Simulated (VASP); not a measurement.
Input of a VASP 6.6.1 run:

File INCAR:

```
SYSTEM = CeIn3
PREC = Accurate ; ENCUT = 520
EDIFF = 1E-6 ; ISMEAR = 1
SIGMA = 0.25 ; LREAL = .FALSE.
LASPH = .TRUE. ; NELM = 150
ALGO = Fast ; ISIF = 2
LWAVE = .FALSE. ; LCHARG = .FALSE.
ISPIN = 2 ; MAGMOM = 1 -1 0 0 0 0 0 0
LORBIT = 11 ; LMAXMIX = 6
GGA = B5 ; ALDAX = 1.0
AGGAX = 1.0 ; AGGAC = 1.0
ALDAC = 0.0 ; NBANDS = 65
KPAR = 4
```

Contents of KPOINTS:

```
regular mesh
0
G
  4 6 6
  0 0 0
```

The input POSCAR:

```
CeIn3
1.0
    9.7647896068      0.0000000000      0.0000000000
    0.0000000000      4.8412722032      0.0000000000
    0.0000000000      0.0000000000      4.8412722032
Ce In
2 6
Direct
    0.0000000000      0.0000000000      0.0000000000
    0.5000000000      0.0000000000      0.0000000000
    0.0000000000      0.5000000000      0.5000000000
    0.2500000000      0.0000000000      0.5000000000
    0.2500000000      0.5000000000      0.0000000000
    0.5000000000      0.5000000000      0.5000000000
    0.7500000000      0.0000000000      0.5000000000
    0.7500000000      0.5000000000      0.0000000000
```

Potentials or basis: VASP PAW PBE potentials, release 64 (Ce, In_d).

The run is started by

```console
$ cat potpaw_PBE.64/Ce/POTCAR potpaw_PBE.64/In_d/POTCAR > POTCAR
$ mpirun -np 4 vasp_std > vasp.out
```

Problem. What does it give for the site moments?

Solution. Ce +0.93, -0.93; In +0.01, +0.00, -0.01 μB.

Problem. What does it give for the pressure?

Solution. 0.0 GPa.

Caveat: the magnetic or orbital state may not be the lowest; the PAW data sets were made with another functional, which shifts forces and pressure a little. The state reached can hang on the start; a lower one may exist.

Cost: the BLYP single point behind this (8 atoms in its input) took 19 min of wall time on 4 MPI ranks of Intel Xeon 6975P-C (Granite Rapids). The host was shared, so the time is rough.
